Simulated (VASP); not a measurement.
# Si (Fd-3m) in VASP: further runs, part 2 of 3

VASP 6.6.1. Earlier steps stand in the parts before.

### 4 Timeev, PBE

POSCAR

```
Si
1.0
    0.0000000000      2.7218511865      2.7218511865
    2.7218511865      0.0000000000      2.7218511865
    2.7218511865      2.7218511865      0.0000000000
Si
2
Direct
    0.5000000000      0.5000000000      0.5000000000
    0.7500000000      0.7500000000      0.7500000000
```

INCAR.step1

```
PREC = Accurate
ENCUT = 250
ISMEAR = 0
SIGMA = 0.02
EDIFF = 1E-7
LASPH = T
KPAR = 4
LWAVE = T
LCHARG = F
LOPTICS = T
ALGO = Normal
NBANDS = 16
NEDOS = 2000
CSHIFT = 0.1
GGA = PE
```

INCAR.step2

```
PREC = Accurate
ENCUT = 250
ISMEAR = 0
SIGMA = 0.02
LASPH = T
KPAR = 4
LWAVE = F
LCHARG = F
ALGO = TIMEEV
NBANDS = 16
NBANDSO = 4
NBANDSV = 8
IEPSILON = 1
NELM = 500
CSHIFT = 0.2
OMEGAMAX = 20
LHARTREE = T
LADDER = F
LFXC = T
ISTART = 1
GGA = PE
```

KPOINTS

```
Automatic mesh
0
Gamma
  3 3 3
  0 0 0
```

Potentials or basis: VASP PAW PBE potentials, release 64 (Si_GW).

Command:

```console
cat potpaw_PBE.64/Si_GW/POTCAR > POTCAR
cp INCAR.step1 INCAR
mpirun -np 4 vasp_std > vasp.out
cp INCAR.step2 INCAR
mpirun -np 4 vasp_std > vasp.out
```

OUTCAR:

```text
PREC = Accurate
   ENCUT = 250
   ISMEAR = 0
   LASPH = T

   NBANDSO = 4

   NBANDSV = 8
   NELM = 500

   CSHIFT = 0.2

   OMEGAMAX = 20

   LHARTREE = T

   LADDER = F

   LFXC = T
   ISTART = 1
   GGA = PE

 Found      4 irreducible k-points:

 Following reciprocal coordinates:
            Coordinates               Weight
  0.000000  0.000000  0.000000      1.000000
  0.333333  0.000000  0.000000      8.000000
  0.333333  0.333333  0.000000      6.000000
 -0.333333  0.333333  0.000000     12.000000
   k-points           NKPTS =      4   k-points in BZ     NKDIM =      4   number of bands    NBANDS=     16
   number of dos      NEDOS =    301   number of ions     NIONS =      2
   total plane-waves  NPLWV =   8000
   dimension x,y,z NGX =    20 NGY =   20 NGZ =   20
   dimension x,y,z NGXF=    40 NGYF=   40 NGZF=   40
   ions per type =               2
   NGX,Y,Z   is equivalent  to a cutoff of   8.64,  8.64,  8.64 a.u.
   NGXF,Y,Z  is equivalent  to a cutoff of  17.28, 17.28, 17.28 a.u.
 SYSTEM =  unknown system
   PREC   = accura    normal or accurate (medium, high low for compatibility)
   ISTART =      1    job   : 0-new  1-cont  2-samecut
   ICHARG =      0    charge: 1-file 2-atom 10-const
   ISPIN  =      1    spin polarized calculation?
   LNONCOLLINEAR =      F non collinear calculations
   LSORBIT =      F    spin-orbit coupling
   LASPH  =      T    aspherical Exc in radial PAW
   ENCUT  =  250.0 eV  18.37 Ry    4.29 a.u.   4.96  4.96  4.96*2*pi/ulx,y,z
   NELM   =    500;   NELMIN=  2; NELMDL=  0     # of ELM steps
   EDIFF  = 0.1E-03   stopping-criterion for ELM
   LREAL  =      F    real-space projection
   EDIFFG = 0.1E-02   stopping-criterion for IOM
   NSW    =      0    number of steps for IOM
   IBRION =     -1    ionic relax: 0-MD 1-quasi-New 2-CG
   NFREE  =      0    steps in history (QN), initial steepest desc. (CG)
   ISIF   =      2    stress and relaxation
   ISYM   =      2    0-nonsym 1-usesym 2-fastsym
   POTIM  = 0.5000    time-step for ionic-motion
   TEBEG  =    0.0;   TEEND  =   0.0 temperature during run

   SCALEE = 1.0000    scale energy and forces
   PSTRESS=    0.0 pullay stress
   NELECT =       8.0000    total number of electrons
   NUPDOWN=      -1.0000    fix difference up-down
   EMIN   =  10.00;   EMAX   =-10.00  energy-range for DOS
   EFERMI =   0.00;   METHOD = LEGACY
   ISMEAR =     0;   SIGMA  =   0.02  broadening in eV -4-tet -1-fermi 0-gaus
   EFERMI_NEDOS =   21; number of points for ismear=-14 and -15
   IALGO  =     38    algorithm
   IMIX   =      4    mixing-type and parameters
     AMIX     =   0.40;   BMIX     =  1.00
     AMIX_MAG =   1.60;   BMIX_MAG =  1.00
  volume/ion in A,a.u.               =      20.16       136.08
  Fermi-wavevector in a.u.,A,eV,Ry     =   0.954766  1.804247 12.402783  0.911579
  Thomas-Fermi vector in A             =   2.083543
   LORBIT       =      0    0 simple, 1 ext, 2 COOP (PROOUT), +10 PAW based schemes
   GGA     = PE    functional components
   LHFCALC =     F    Hartree Fock is set to
   AEXX    =    0.0000 exact exchange contribution
   IVDW    =     0    specifies the selected vdW correction
   LEPSILON=     F    determine dielectric tensor
   LRPA    =     F    only Hartree local field effects (RPA)

   CSHIFT  =0.2000    complex shift for real part using Kramers Kronig

   OMEGAMAX=  20.0    maximum frequency

   LFXC                =     T    include DFT xc kernel in TD-HF and W

   LADDER              =     F    particle hole ladder diagrams for BSE/TD-HF and W (Nano-quanta)
   LRPAFORCE           =     F    calculate RPA forces

   LHARTREE            =     T    include Hartree terms (bubbles-RPA) in BSE/TD-HF

   IBSE                =     2    BSE modus: 0 exact, 1 time-evolution (store matrix), 10 time-evolution (implicit)

   KPOINT              =    -1   0   0   0    k-point index at which BSE equation is solved (and G at which response is eval.)

   LTRIPLET            =     F    triplet instead of singlet excitation (BSE only)

   ENCUTGW             =  -1.6    cutoff for response function in eV
   ENCUTGWSOFT         =  -1.6    soft cutoff for Coulomb kernel in GW response function in eV
   ENCUTLF             =  -1.0    cutoff for local field effects

   SCISSOR             =   0.0    scissor correction

   NOMEGA              =     0    number of frequencies

   NBANDSO             =     4    number of bands for electron-hole treatment (occupied)

   NBANDSV             =     8    number of bands for electron-hole treatment (virtual)
   NELMGW              =     1    number of iterations in solving QP/BSE equation
   NELMHF              =     1    number of iterations in the inner HF iteration

   ANTIRES             =     0    antiresonant part (0) no TDA (1) w=0 exact (2) accurate

   OMEGAMAX            =  20.0    maximum frequency

   CSHIFT              =   0.2    complex shift used in evaluation of response functions

   LSPECTRAL           =     F    use spectral functions
   NKREDLFX            =     1    NKREDLFY  =   1   NKREDLFZ  =   1
 non-spin polarized calculation
 Gauss-broadening in eV      SIGMA  =   0.02
  energy-cutoff  :      250.00
  volume of cell :       40.33
 maximum number of plane-waves:       375
   NGX =  9   NGY =  9   NGZ =  9

 Bands included in the BSE

 VB(min)=    1  VB(max)=    4

 CB(min)=    5  CB(max)=   12
```

OUTCAR.step1:

```text
PREC = Accurate
   ENCUT = 250
   ISMEAR = 0
   EDIFF = 1E-7
   LASPH = T
[... 520 lines left out ...]
  --------------------------------------------------------------------------------------------------------------
     0.00000    34.01199    34.01199    34.01199    -0.00000    -0.00000     0.00000
     0.42231    34.64754    34.64754    34.64754    -0.00000    -0.00000     0.00000
     0.84462    36.73509    36.73509    36.73509    -0.00000    -0.00000     0.00000
     1.26693    40.95118    40.95118    40.95118    -0.00000    -0.00000     0.00000
     1.68923    49.23742    49.23742    49.23742    -0.00000    -0.00000     0.00000
     2.11154    68.76366    68.76366    68.76366    -0.00000    -0.00000     0.00000
[... 92 lines left out ...]
    41.38623     0.76610     0.76610     0.76610     0.00000     0.00000    -0.00000
    41.80854     0.77089     0.77089     0.77089     0.00000     0.00000    -0.00000
```

Wall time 45 s (4 MPI ranks of AMD EPYC 7R43 (Zen 3), shared host); peak memory 0.09 GiB.

These settings aren't checked as converged: the numbers below hold their error.

What came out:

```yaml
Band_gap_on_the_k_mesh: 0.70 eV, indirect (least direct gap 2.52 eV)
```

Caveat: the k mesh is coarse (spacing up to 0.67 Å⁻¹), so the values aren't converged; an odd mesh through Γ misses points on the zone boundary, where band edges often lie.

### 5 Timeev, PBE

POSCAR is that of step 4.

INCAR.step1 is that of step 4.

INCAR.step2, as its differences from that of step 4:

```diff
@@ -13,3 +13,3 @@
 IEPSILON = 1
-NELM = 500
+NELM = 2000
 CSHIFT = 0.2
```

KPOINTS is that of step 4.

Potentials or basis: VASP PAW PBE potentials, release 64 (Si_GW).

Command:

```console
cat potpaw_PBE.64/Si_GW/POTCAR > POTCAR
cp INCAR.step1 INCAR
mpirun -np 4 vasp_std > vasp.out
cp INCAR.step2 INCAR
mpirun -np 4 vasp_std > vasp.out
```

OUTCAR:

```text
PREC = Accurate
   ENCUT = 250
   ISMEAR = 0
   LASPH = T

   NBANDSO = 4

   NBANDSV = 8
   NELM = 2000

   CSHIFT = 0.2

   OMEGAMAX = 20

   LHARTREE = T

   LADDER = F

   LFXC = T
   ISTART = 1
   GGA = PE

 Found      4 irreducible k-points:

 Following reciprocal coordinates:
            Coordinates               Weight
  0.000000  0.000000  0.000000      1.000000
  0.333333  0.000000  0.000000      8.000000
  0.333333  0.333333  0.000000      6.000000
 -0.333333  0.333333  0.000000     12.000000
   k-points           NKPTS =      4   k-points in BZ     NKDIM =      4   number of bands    NBANDS=     16
   number of dos      NEDOS =    301   number of ions     NIONS =      2
   total plane-waves  NPLWV =   8000
   dimension x,y,z NGX =    20 NGY =   20 NGZ =   20
   dimension x,y,z NGXF=    40 NGYF=   40 NGZF=   40
   ions per type =               2
   NGX,Y,Z   is equivalent  to a cutoff of   8.64,  8.64,  8.64 a.u.
   NGXF,Y,Z  is equivalent  to a cutoff of  17.28, 17.28, 17.28 a.u.
 SYSTEM =  unknown system
   PREC   = accura    normal or accurate (medium, high low for compatibility)
   ISTART =      1    job   : 0-new  1-cont  2-samecut
   ICHARG =      0    charge: 1-file 2-atom 10-const
   ISPIN  =      1    spin polarized calculation?
   LNONCOLLINEAR =      F non collinear calculations
   LSORBIT =      F    spin-orbit coupling
   LASPH  =      T    aspherical Exc in radial PAW
   ENCUT  =  250.0 eV  18.37 Ry    4.29 a.u.   4.96  4.96  4.96*2*pi/ulx,y,z
   NELM   =   2000;   NELMIN=  2; NELMDL=  0     # of ELM steps
   EDIFF  = 0.1E-03   stopping-criterion for ELM
   LREAL  =      F    real-space projection
   EDIFFG = 0.1E-02   stopping-criterion for IOM
   NSW    =      0    number of steps for IOM
   IBRION =     -1    ionic relax: 0-MD 1-quasi-New 2-CG
   NFREE  =      0    steps in history (QN), initial steepest desc. (CG)
   ISIF   =      2    stress and relaxation
   ISYM   =      2    0-nonsym 1-usesym 2-fastsym
   POTIM  = 0.5000    time-step for ionic-motion
   TEBEG  =    0.0;   TEEND  =   0.0 temperature during run

   SCALEE = 1.0000    scale energy and forces
   PSTRESS=    0.0 pullay stress
   NELECT =       8.0000    total number of electrons
   NUPDOWN=      -1.0000    fix difference up-down
   EMIN   =  10.00;   EMAX   =-10.00  energy-range for DOS
   EFERMI =   0.00;   METHOD = LEGACY
   ISMEAR =     0;   SIGMA  =   0.02  broadening in eV -4-tet -1-fermi 0-gaus
   EFERMI_NEDOS =   21; number of points for ismear=-14 and -15
   IALGO  =     38    algorithm
   IMIX   =      4    mixing-type and parameters
     AMIX     =   0.40;   BMIX     =  1.00
     AMIX_MAG =   1.60;   BMIX_MAG =  1.00
  volume/ion in A,a.u.               =      20.16       136.08
  Fermi-wavevector in a.u.,A,eV,Ry     =   0.954766  1.804247 12.402783  0.911579
  Thomas-Fermi vector in A             =   2.083543
   LORBIT       =      0    0 simple, 1 ext, 2 COOP (PROOUT), +10 PAW based schemes
   GGA     = PE    functional components
   LHFCALC =     F    Hartree Fock is set to
   AEXX    =    0.0000 exact exchange contribution
   IVDW    =     0    specifies the selected vdW correction
   LEPSILON=     F    determine dielectric tensor
   LRPA    =     F    only Hartree local field effects (RPA)

   CSHIFT  =0.2000    complex shift for real part using Kramers Kronig

   OMEGAMAX=  20.0    maximum frequency

   LFXC                =     T    include DFT xc kernel in TD-HF and W

   LADDER              =     F    particle hole ladder diagrams for BSE/TD-HF and W (Nano-quanta)
   LRPAFORCE           =     F    calculate RPA forces

   LHARTREE            =     T    include Hartree terms (bubbles-RPA) in BSE/TD-HF

   IBSE                =     2    BSE modus: 0 exact, 1 time-evolution (store matrix), 10 time-evolution (implicit)

   KPOINT              =    -1   0   0   0    k-point index at which BSE equation is solved (and G at which response is eval.)

   LTRIPLET            =     F    triplet instead of singlet excitation (BSE only)

   ENCUTGW             =  -1.6    cutoff for response function in eV
   ENCUTGWSOFT         =  -1.6    soft cutoff for Coulomb kernel in GW response function in eV
   ENCUTLF             =  -1.0    cutoff for local field effects

   SCISSOR             =   0.0    scissor correction

   NOMEGA              =     0    number of frequencies

   NBANDSO             =     4    number of bands for electron-hole treatment (occupied)

   NBANDSV             =     8    number of bands for electron-hole treatment (virtual)
   NELMGW              =     1    number of iterations in solving QP/BSE equation
   NELMHF              =     1    number of iterations in the inner HF iteration

   ANTIRES             =     0    antiresonant part (0) no TDA (1) w=0 exact (2) accurate

   OMEGAMAX            =  20.0    maximum frequency

   CSHIFT              =   0.2    complex shift used in evaluation of response functions

   LSPECTRAL           =     F    use spectral functions
   NKREDLFX            =     1    NKREDLFY  =   1   NKREDLFZ  =   1
 non-spin polarized calculation
 Gauss-broadening in eV      SIGMA  =   0.02
  energy-cutoff  :      250.00
  volume of cell :       40.33
 maximum number of plane-waves:       375
   NGX =  9   NGY =  9   NGZ =  9

 Bands included in the BSE

 VB(min)=    1  VB(max)=    4

 CB(min)=    5  CB(max)=   12
```

It took 88 s on 4 MPI ranks of AMD EPYC 7R43 (Zen 3), shared host; peak memory 0.09 GiB.

What came out:

| Quantity | Value |
| --- | --- |
| Band gap on the k mesh | 0.70 eV, indirect (least direct gap 2.52 eV) |

Caveat: the k mesh is coarse (spacing up to 0.67 Å⁻¹), so the values aren't converged; an odd mesh through Γ misses points on the zone boundary, where band edges often lie.

[end of part 2 of 3]
